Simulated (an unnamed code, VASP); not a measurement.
## ThTi2O6 (ThTi2O6 (C2/m)): VASP beside the unnamed code

One calculation is typed for both programs; each brings its own data sets and cutoff. How far apart do they land? The cell is taken from a series of runs on this material, whose earlier steps may have relaxed, scaled, displaced or heated it; both programs get it as it stands.

Method: plane waves, with VASP 6.6.1 beside it; single point at RPBE, in the unnamed code.

## Step 1: Starting point

The cell holds 108 atoms: 12 Th, 24 Ti and 72 O. Its edges and angles: a = 9.822 Å, b = 11.472 Å, c = 14.072 Å, α = 90.0°, β = 118.8°, γ = 90.0°. It derives from ThTi2O6 (C2/m), repeated 1×3×2. As first built, before any earlier steps moved the atoms (in the runner's words): ThTi2O6, space group C2/m, measured structure (Crystallography Open Database), 1 x 3 x 2 conventional cells; every coordinate displaced by a Gaussian of 0.01 A.

## Step 2: VASP: single point, RPBE

A single point gives forces, pressure and levels at one fixed geometry, so differences don't come from the geometry; what else differs is listed under the comparison.

Lines of VASP's logs that name or quote its potential files are left out.

INCAR

```
SYSTEM = ThTi2O6
PREC = Accurate
ENCUT = 520
EDIFF = 1E-05
NELM = 200
ISMEAR = 0
SIGMA = 0.01
LREAL = Auto
ALGO = All
GGA = RP
NBANDS = 507
LASPH = .TRUE.
LORBIT = 11
LWAVE = .FALSE.
LCHARG = .FALSE.
ISIF = 2
```

POSCAR

```
ThTi2O6
1.0
    9.8220000000      0.0000000000      0.0000000000
    0.0000000000     11.4720000000      0.0000000000
   -6.7878400000      0.0000000000     12.3266500000
Th Ti O
12 24 72
Direct
    0.0007500000      0.0016000000      0.0011400000
    0.5009000000      0.1659800000      0.0001400000
    0.0000100000      0.0002600000      0.5002200000
    0.5025200000      0.1672000000      0.4998300000
    0.0020100000      0.3340600000      0.0002500000
    0.4991600000      0.5014700000      0.9995200000
    0.9995800000      0.3343100000      0.4990600000
    0.5007100000      0.4992700000      0.4998700000
    0.0001300000      0.6669200000      0.9986500000
    0.5001900000      0.8327800000      0.9997100000
    0.0006800000      0.6649500000      0.4996900000
    0.5004800000      0.8331800000      0.5003300000
    0.8218600000      0.0001500000      0.1971300000
    0.1791600000      0.0006000000      0.3026900000
    0.3215500000      0.1667100000      0.1967400000
    0.6797700000      0.1671100000      0.3034100000
    0.8215200000      0.9995700000      0.6967600000
    0.1784100000      0.0003500000      0.8013400000
    0.3213200000      0.1657700000      0.6965800000
    0.6759600000      0.1661500000      0.8020400000
    0.8207200000      0.3328100000      0.1974400000
    0.1773100000      0.3328100000      0.3030200000
    0.3217700000      0.5001900000      0.1973700000
    0.6792000000      0.5006700000      0.3034500000
    0.8210800000      0.3311100000      0.6977400000
    0.1769800000      0.3322000000      0.8027300000
    0.3213700000      0.5011100000      0.6976200000
    0.6782100000      0.5001400000      0.8022600000
    0.8210100000      0.6678400000      0.1965300000
    0.1779400000      0.6657200000      0.3017600000
[... 72 atom lines left out ...]
    0.4725600000      0.8333700000      0.6558000000
    0.5255600000      0.8318600000      0.8426700000
    0.6593300000      0.6669500000      0.5572200000
    0.3433200000      0.6650700000      0.9429100000
    0.1594100000      0.8339300000      0.5579500000
    0.8400300000      0.8325800000      0.9421600000
```

KPOINTS

```
Automatic mesh
0
Gamma
1 1 1
0 0 0
```

The projector-augmented-wave data sets are Th, Ti_sv and O (PBE family, release 64).

Run with:

```
export OMP_NUM_THREADS=5
mpirun -np 1 vasp_gam
```

Numbers of over 12 decimals in the logs are rounded to 6 here.

Log:

```text
[banner, memory and clock lines left out]
running    1 mpi-ranks, on    1 nodes
[...]
Offloading initialized ...    1 GPUs detected
[...]
|                                                                             |
|               ----> ADVICE to this user running VASP <----                  |
|                                                                             |
|     You enforced a specific xc type in the INCAR file but a different       |
|     [... a line on the potential file left out ...]
|     I HOPE YOU KNOW WHAT YOU ARE DOING!                                     |
|                                                                             |

 LDA part: xc-table for (Slater+PW92), standard interpolation
 POSCAR, INCAR and KPOINTS ok, starting setup
[...]
entering main loop
       N       E                     dE             d eps       ncg     rms           ort
DAV:   1     0.171941089073E+05    0.17194E+05   -0.48829E+05   507   0.209E+03
DAV:   2     0.403014601467E+04   -0.13164E+05   -0.12744E+05   507   0.621E+02
[...]
gam= 0.777 trial= 0.723  step=  0.8925 mean=  0.7225
CGA:  35    -0.946918386544E+03   -0.43176E-04   -0.44525E-04   507   0.908E-04  -0.159E-04
 gam= 0.820 g(H,U,f)=  0.859E-04 0.492E-05 0.405-102 ort(H,U,f) =-0.148E-04-0.104E-05 0.235-102
 gam= 0.820 trial= 0.740  step=  0.6677 mean=  0.7395
CGA:  36    -0.946918412525E+03   -0.25981E-04   -0.25978E-04   507   0.510E-04  -0.405E-07
 gam= 0.561 g(H,U,f)=  0.488E-04 0.214E-05 0.127E-86 ort(H,U,f) = 0.144E-05-0.148E-05 0.105E-85
 gam= 0.561 trial= 0.732  step=  0.7275 mean=  0.7323
CGA:  37    -0.946918431054E+03   -0.18530E-04   -0.18531E-04   507   0.304E-04   0.447E-06
 gam= 0.597 g(H,U,f)=  0.283E-04 0.216E-05 0.560E-76 ort(H,U,f) = 0.312E-06 0.135E-06 0.465E-74
 gam= 0.597 trial= 0.732  step=  0.7305 mean=  0.7318
CGA:  38    -0.946918442270E+03   -0.11216E-04   -0.11214E-04   507   0.208E-04  -0.216E-05
 gam= 0.683 g(H,U,f)=  0.201E-04 0.647E-06 0.225E-64 ort(H,U,f) =-0.198E-05-0.183E-06-0.263E-63
 gam= 0.683 trial= 0.732  step=  0.6595 mean=  0.7317
CGA:  39    -0.946918448556E+03   -0.62859E-05   -0.63681E-05   507   0.124E-04   0.228E-05
 gam= 0.598 g(H,U,f)=  0.121E-04 0.283E-06 0.435E-54 ort(H,U,f) = 0.240E-05-0.121E-06-0.369E-54
 gam= 0.598 trial= 0.724  step=  0.6104 mean=  0.7245
 final diagonalization occupied
   1 F= -.94691845E+03 E0= -.94691845E+03  d E =-.127535E-44
```

From OUTCAR (step 2):

```text
  FREE ENERGIE OF THE ION-ELECTRON SYSTEM (eV)
  ---------------------------------------------------
  free  energy   TOTEN  =      -946.9184485560 eV

  energy  without entropy=     -946.9184485560  energy(sigma->0) =     -946.91844856
```

The run ends at a pressure of 8.94 GPa, with forces up to 2.2 eV/Å.

## Step 3: unnamed code: single point, RPBE

The unnamed code runs on its default PAW (the set named soft_2) files.

The same cell, functional and mesh now go to the unnamed code, which takes its cutoff from its data sets.

input.yaml

```yaml
crystal:
  lattice:
    - [9.822, 0.0, 0.0]
    - [0.0, 11.472, 0.0]
    - [-6.78784, 0.0, 12.32665]
  atoms:
    - { symbol: Th, position: [0.00075, 0.0016, 0.00114] }
    - { symbol: Th, position: [0.5009, 0.16598, 0.00014] }
    - { symbol: Ti, position: [0.82186, 0.00015, 0.19713] }
    - { symbol: Ti, position: [0.17916, 0.0006, 0.30269] }
    - { symbol: Ti, position: [0.32155, 0.16671, 0.19674] }
    - { symbol: Ti, position: [0.67977, 0.16711, 0.30341] }
    - { symbol: O, position: [0.79654, 0.16583, 0.20566] }
    - { symbol: O, position: [0.20117, 0.16665, 0.29446] }
    - { symbol: O, position: [0.29731, 0.00086, 0.20648] }
    - { symbol: O, position: [0.70137, 0.00015, 0.29442] }
    - { symbol: O, position: [0.97457, 0.99897, 0.15734] }
    - { symbol: O, position: [0.02558, 0.99937, 0.34436] }
    - { symbol: O, position: [0.475, 0.16717, 0.15758] }
    - { symbol: O, position: [0.52568, 0.16679, 0.3431] }
    - { symbol: O, position: [0.6604, 0.99963, 0.05901] }
    - { symbol: O, position: [0.33948, 0.00026, 0.44146] }
    - { symbol: O, position: [0.16028, 0.16647, 0.05954] }
    - { symbol: O, position: [0.83893, 0.16603, 0.44157] }
    - { symbol: Th, position: [1.0e-05, 0.00026, 0.50022] }
    - { symbol: Th, position: [0.50252, 0.1672, 0.49983] }
    - { symbol: Ti, position: [0.82152, 0.99957, 0.69676] }
    - { symbol: Ti, position: [0.17841, 0.00035, 0.80134] }
    - { symbol: Ti, position: [0.32132, 0.16577, 0.69658] }
    - { symbol: Ti, position: [0.67596, 0.16615, 0.80204] }
    - { symbol: O, position: [0.79781, 0.16438, 0.70602] }
    - { symbol: O, position: [0.2013, 0.16617, 0.7941] }
    - { symbol: O, position: [0.29735, 6.0e-05, 0.70511] }
    - { symbol: O, position: [0.70036, 0.99941, 0.79374] }
    - { symbol: O, position: [0.976, 0.00169, 0.65729] }
    - { symbol: O, position: [0.02646, 0.00074, 0.84264] }
[... 72 atom lines left out ...]
    - { symbol: O, position: [0.47256, 0.83337, 0.6558] }
    - { symbol: O, position: [0.52556, 0.83186, 0.84267] }
    - { symbol: O, position: [0.65933, 0.66695, 0.55722] }
    - { symbol: O, position: [0.34332, 0.66507, 0.94291] }
    - { symbol: O, position: [0.15941, 0.83393, 0.55795] }
    - { symbol: O, position: [0.84003, 0.83258, 0.94216] }
kpoints:
  mp_grid: { grid: [1, 1, 1] }
hamiltonian:
  xc: rpbe
scf:
  occupations: { method: fixed }
output:
  forces: true
  stress: true
  populations: intrinsic
  dos:
    method: { smearing: { sigma: 0.15 } }
    de: 0.1
    projected: { site_lists: { O: [O], Th: [Th], Ti: [Ti] } }
  eigenvalues: true
```

Run with:

```
dft run input.yaml --threads 4 --pin off --max-ram 8192MiB --backend cpu --events-out ev --progress --plain --runs-dir out
```

Log:

```text
Th: projections on atomic orbitals take those of the free atom [Xe 4f14 5d10] 5f0 6s2 6p6 6d2 7s2, of charge +0.00 (hamiltonian.pseudopotentials.projection_atoms); the dataset's partial waves leave at most 9.8e-5 of an orbital's norm unspanned inside its sphere
Engine: dft, aarch64-unknown-linux-gnu
Pseudopotentials: kind: paw
Pseudopotential: Th, paw, valence charge 12, recommended cutoff 420 eV (normal), Th.paw
Pseudopotential: Ti, paw, valence charge 12, recommended cutoff 420 eV (normal), Ti.paw
Pseudopotential: O, paw, valence charge 6, recommended cutoff 420 eV (normal), O.paw
Functional definition: RPBE
  parameter kappa = 0.804
  parameter beta = 0.066725
  exchange = rpbe_x(kappa = kappa, mu = beta*pi^2/3)
  correlation = pbe_c(beta = beta)
Crystal: 108 atoms, lattice volume = 1388.942 Å³
Basis set: ecut = 420 eV, 27193 PW (Γ), exchange–correlation on 144×160×192 points (8 copies of the dense FFT grid, shifted against one another)
Bands: 540, of which v1, the nominal top of the filled ones, is band 432 counted from 1 (431 counted from 0)
Symmetry: 1 space group operations
Space group: P1 (ITA 1), of the structure as read, at distance tolerance 1.1e-4 Å
k-points: 1
Non-local potential: Th, projectors of the file, l = 0: 3, l = 1: 2, l = 2: 2, l = 3: 3
Non-local potential: Ti, projectors of the file, l = 0: 3, l = 1: 2, l = 2: 3, l = 3: 1
Non-local potential: O, projectors of the file, l = 0: 2, l = 1: 2, l = 2: 1
PAW form: soft (Blöchl's): semilocal exchange-correlation on the pseudo side does not see the compensation charge
PAW frozen core: Th, regenerated for the run's functional, and the local potential with it (the file was generated under x = pbe(κ = 0.804, μ = 0.219515), c = pbe(β = 0.066725))
PAW frozen core: Ti, regenerated for the run's functional, and the local potential with it (the file was generated under x = pbe(κ = 0.804, μ = 0.219515), c = pbe(β = 0.066725))
PAW frozen core: O, regenerated for the run's functional, and the local potential with it (the file was generated under x = pbe(κ = 0.804, μ = 0.219515), c = pbe(β = 0.066725))
PAW one-centre angular grid: Th, 590 points (default); XC on 64 Gauss nodes
PAW one-centre angular grid: Ti, 590 points (default); XC on 64 Gauss nodes
PAW one-centre angular grid: O, 110 points (default); XC on 64 Gauss nodes
Initial density: superposition of atomic densities (neutral atoms: chi_scale 0, normalization atom), corrected by the library's trained network
Initial wavefunctions: pseudopotential atomic-orbital guess
Functional: x = rpbe, c = pbe(β = 0.066725)
SCF iter   1: F=—  HF=-260275.008396 eV  |F-HF|=—  |Δ(HF+E_count)|=         —  Δρ=4.28e-3  dr2=1.96e-1  ethr=1.77e-3  ⟨swp⟩=3.0  Hψ=1756  notcnv=0  defer=101
preconditioner: auto → Resta (q_TF=auto, 2.521 Å⁻¹)  ε∞=6.2  [insulator: Δε(μ)=3.308 eV  Ē_g=11.118 eV  n_scr=362 (ndim 8)  ℏωp=25.4 eV  f_vac=0.076  ε∞_Penn≈6.2]
SCF iter   2: F=—  HF=-260275.034183 eV  |F-HF|=—  |Δ(HF+E_count)|=   2.58e-2  Δρ=2.57e-3  dr2=4.68e-2  ethr=2.27e-5  ⟨swp⟩=2.0  Hψ=1030  notcnv=0  defer=106
SCF iter   3: F=—  HF=-260275.047567 eV  |F-HF|=—  |Δ(HF+E_count)|=   1.34e-2  Δρ=1.30e-3  dr2=2.09e-2  ethr=5.41e-6  ⟨swp⟩=2.0  Hψ=657  notcnv=0  defer=106
SCF iter   4: F=—  HF=-260275.054009 eV  |F-HF|=—  |Δ(HF+E_count)|=   6.44e-3  Δρ=3.15e-4  dr2=1.94e-3  ethr=2.42e-6  ⟨swp⟩=2.0  Hψ=657  notcnv=0  defer=106
SCF iter   5: F=—  HF=-260275.054882 eV  |F-HF|=—  |Δ(HF+E_count)|=   8.73e-4  Δρ=1.85e-4  dr2=5.50e-4  ethr=2.25e-7  ⟨swp⟩=2.0  Hψ=724  notcnv=0  defer=101
SCF iter   6: F=—  HF=-260275.055527 eV  |F-HF|=—  |Δ(HF+E_count)|=   6.45e-4  Δρ=9.91e-5  dr2=1.43e-4  ethr=6.37e-8  ⟨swp⟩=2.0  Hψ=754  notcnv=0  defer=101
SCF iter   7: F=—  HF=-260275.055694 eV  |F-HF|=—  |Δ(HF+E_count)|=   1.67e-4  Δρ=2.61e-5  dr2=1.08e-5  ethr=1.65e-8  ⟨swp⟩=2.0  Hψ=754  notcnv=0  defer=101
SCF iter   8: F=—  HF=-260275.057800 eV  |F-HF|=—  |Δ(HF+E_count)|=   2.11e-3  Δρ=2.64e-5  dr2=9.53e-6  ethr=1.25e-9  ⟨swp⟩=3.0  Hψ=936  notcnv=0  defer=101
SCF iter   9: F=—  HF=-260275.057800 eV  |F-HF|=—  |Δ(HF+E_count)|=   3.95e-7  Δρ=7.73e-6  dr2=4.87e-7  ethr=1.10e-9  ⟨swp⟩=2.0  Hψ=655  notcnv=0  defer=101
SCF iter  10: F=—  HF=-260275.057801 eV  |F-HF|=—  |Δ(HF+E_count)|=   7.78e-7  Δρ=2.80e-6  dr2=1.01e-7  ethr=1.16e-11  ⟨swp⟩=15.0  Hψ=2890  notcnv=0
SCF iter  11: F=-260275.057801 eV  HF=-260275.057801 eV  |F-HF|=3.77e-8  |Δ(HF+E_count)|=   6.20e-8  Δρ=2.22e-6  dr2=6.58e-8  ethr=1.16e-11  ⟨swp⟩=4.0  Hψ=1622  notcnv=0
SCF 1 converged in 11 iterations: F = -260275.057801 eV  dr2 = 6.58e-8
  greatest PAW one-centre occupation: 0.999 electrons in one spin orbital (limit 2), on the Ti atom at site 57 (counted from 0), in its partial waves of l = 0
SCF converged after 11 iterations
Free energy (F): -260275.057801 eV
[...]
atom  94  Ti    -0.66112719    -0.41368325    -0.60101851
  atom  95  Ti     0.93262670     0.04534437     0.15373320
  atom  96  Ti    -0.81050035     0.08702896    -1.28439353
  atom  97  O     -1.18809416     0.01652549     0.26615601
  atom  98  O      1.29107661     0.00126245    -0.06175698
  atom  99  O     -1.25359122     0.18258148     0.18148068
  atom 100  O      1.13436429     0.05896416    -0.21371392
  atom 101  O      1.42038567    -0.00701706    -1.65536555
  atom 102  O     -1.10177445     0.00825862     1.75326913
  atom 103  O      0.98315069    -0.04131788    -0.84205152
  atom 104  O     -1.14862055     0.01051516     1.24460414
  atom 105  O     -0.71947665    -0.17169603    -1.05614330
  atom 106  O      0.45481998     0.33195984     0.83251658
  atom 107  O     -0.79924842    -0.18893385    -0.95168437
  atom 108  O      0.88557506     0.12433724     1.44504174
  max |Σ_I F_I| component: 4.61e-5 eV/Å
--- Stress (GPa, compression-positive) ---
        5.662426       0.094270       2.644973
        0.094270       9.061856      -0.014875
        2.644972      -0.014875      10.838705
  P = ⅓ Tr σ = 8.5210 GPa (85.210 kbar)
--- Band table (eV) ---
  k-point 0: bands = [... 428 lower, 8.5764, 8.5897, 8.6147, 8.6280, 11.8987, 11.9130, 11.9277, 11.9545, ... 104 higher]
--- intrinsic populations: 108 sites ---
  site symbol       q [e]
     0     Th     10.7992
     1     Th     10.8050
     2     Ti     10.6765
     3     Ti     10.6776
     4     Ti     10.6785
     5     Ti     10.6778
     6      O      6.7275
     7      O      6.7282
     8      O      6.7313
     9      O      6.7272
    10      O      6.6227
    11      O      6.6342
    12      O      6.6283
    13      O      6.6266
    14      O      6.5645
    15      O      6.5676
    16      O      6.5556
    17      O      6.5643
    18     Th     10.8170
    19     Th     10.8011
    20     Ti     10.6751
    21     Ti     10.6791
    22     Ti     10.6792
    23     Ti     10.6764
[...]
100      O      6.6201
   101      O      6.6181
   102      O      6.6265
   103      O      6.6257
   104      O      6.5716
   105      O      6.5682
   106      O      6.5707
   107      O      6.5624
  spilling = -0.000000 (of n_electrons = 864.000000)
```

It took 35 s on 4 threads of Arm Neoverse V2, shared host; peak memory 2.3 GiB.

Reading the cycles: dr2 is the Hartree energy of the density residual (eV), the measure of convergence; HF is the Harris–Foulkes estimate of the energy, which meets the free energy F at convergence.

## Step 4: Differences

Known differences besides the potentials themselves: fixed occupations in the unnamed code, narrow Gaussian smearing in VASP; the cutoff is 420 eV in the unnamed code and 520 eV in VASP (PREC = Accurate, projectors in real space); the unnamed code makes its cores anew for this functional, VASP keeps those of its PBE data sets. Total energies have different zeros and are not compared.

Compared:

| quantity | unnamed code | VASP | difference |
| --- | --- | --- | --- |
| pressure (GPa) | 8.52 | 8.94 | -0.41 |
| gap on the k mesh (eV) | 3.271 | 3.252 | +0.019 |

Forces on 9 of the 108 atoms, those with the largest forces and the largest differences (eV/Å; atoms numbered as in POSCAR):

| atom | unnamed code x, y, z | VASP x, y, z |
| --- | --- | --- |
| Ti22 | -0.692, -0.001, -1.133 | -0.673, 0.007, -1.181 |
| O70 | 0.982, -0.060, 1.676 | 0.990, -0.062, 1.727 |
| O72 | 0.954, -0.283, 1.563 | 0.959, -0.288, 1.613 |
| O78 | -1.768, -0.105, 1.223 | -1.806, -0.108, 1.249 |
| O79 | 1.261, 0.015, -1.396 | 1.298, 0.011, -1.428 |
| O91 | 1.291, -0.027, -1.396 | 1.330, -0.030, -1.432 |
| O101 | 1.420, -0.007, -1.655 | 1.457, -0.005, -1.690 |
| O102 | -1.102, 0.008, 1.753 | -1.135, 0.007, 1.784 |
| O108 | 0.886, 0.124, 1.445 | 0.894, 0.129, 1.496 |

The forces differ by 21 meV/Å r.m.s., which is 2.6 % of the r.m.s. force of 0.81 eV/Å (both taken over all components). A gap on the mesh is an upper bound, since the band edges may lie between its points; neither run holds spin-orbit coupling, which can move the band edges of a compound of Th.

## Step 5: Outcome

```yaml
r_m_s_force_difference_single_point_rpbe: 2.6 % of the r.m.s. force
```

What this shows: The r.m.s. force difference is 2.6 % of the r.m.s. force (single point, RPBE), within the 3 % picked in this series as the mark of a large difference. How closely two codes agree says nothing of how well the functional describes the real material.

[Lines on the potential files, build, host, timing and source positions are cut from VASP's logs without a mark.]

[Logs are printed without paths, hosts, clocks, repeated set-up lines and the standing remarks that a program may print on its own settings, such as how far it seeks lower states.]

[Hosts, paths, dates, database ids (printed as entryN), source tags and the programs' standing remarks are cut or masked in the printed files.]
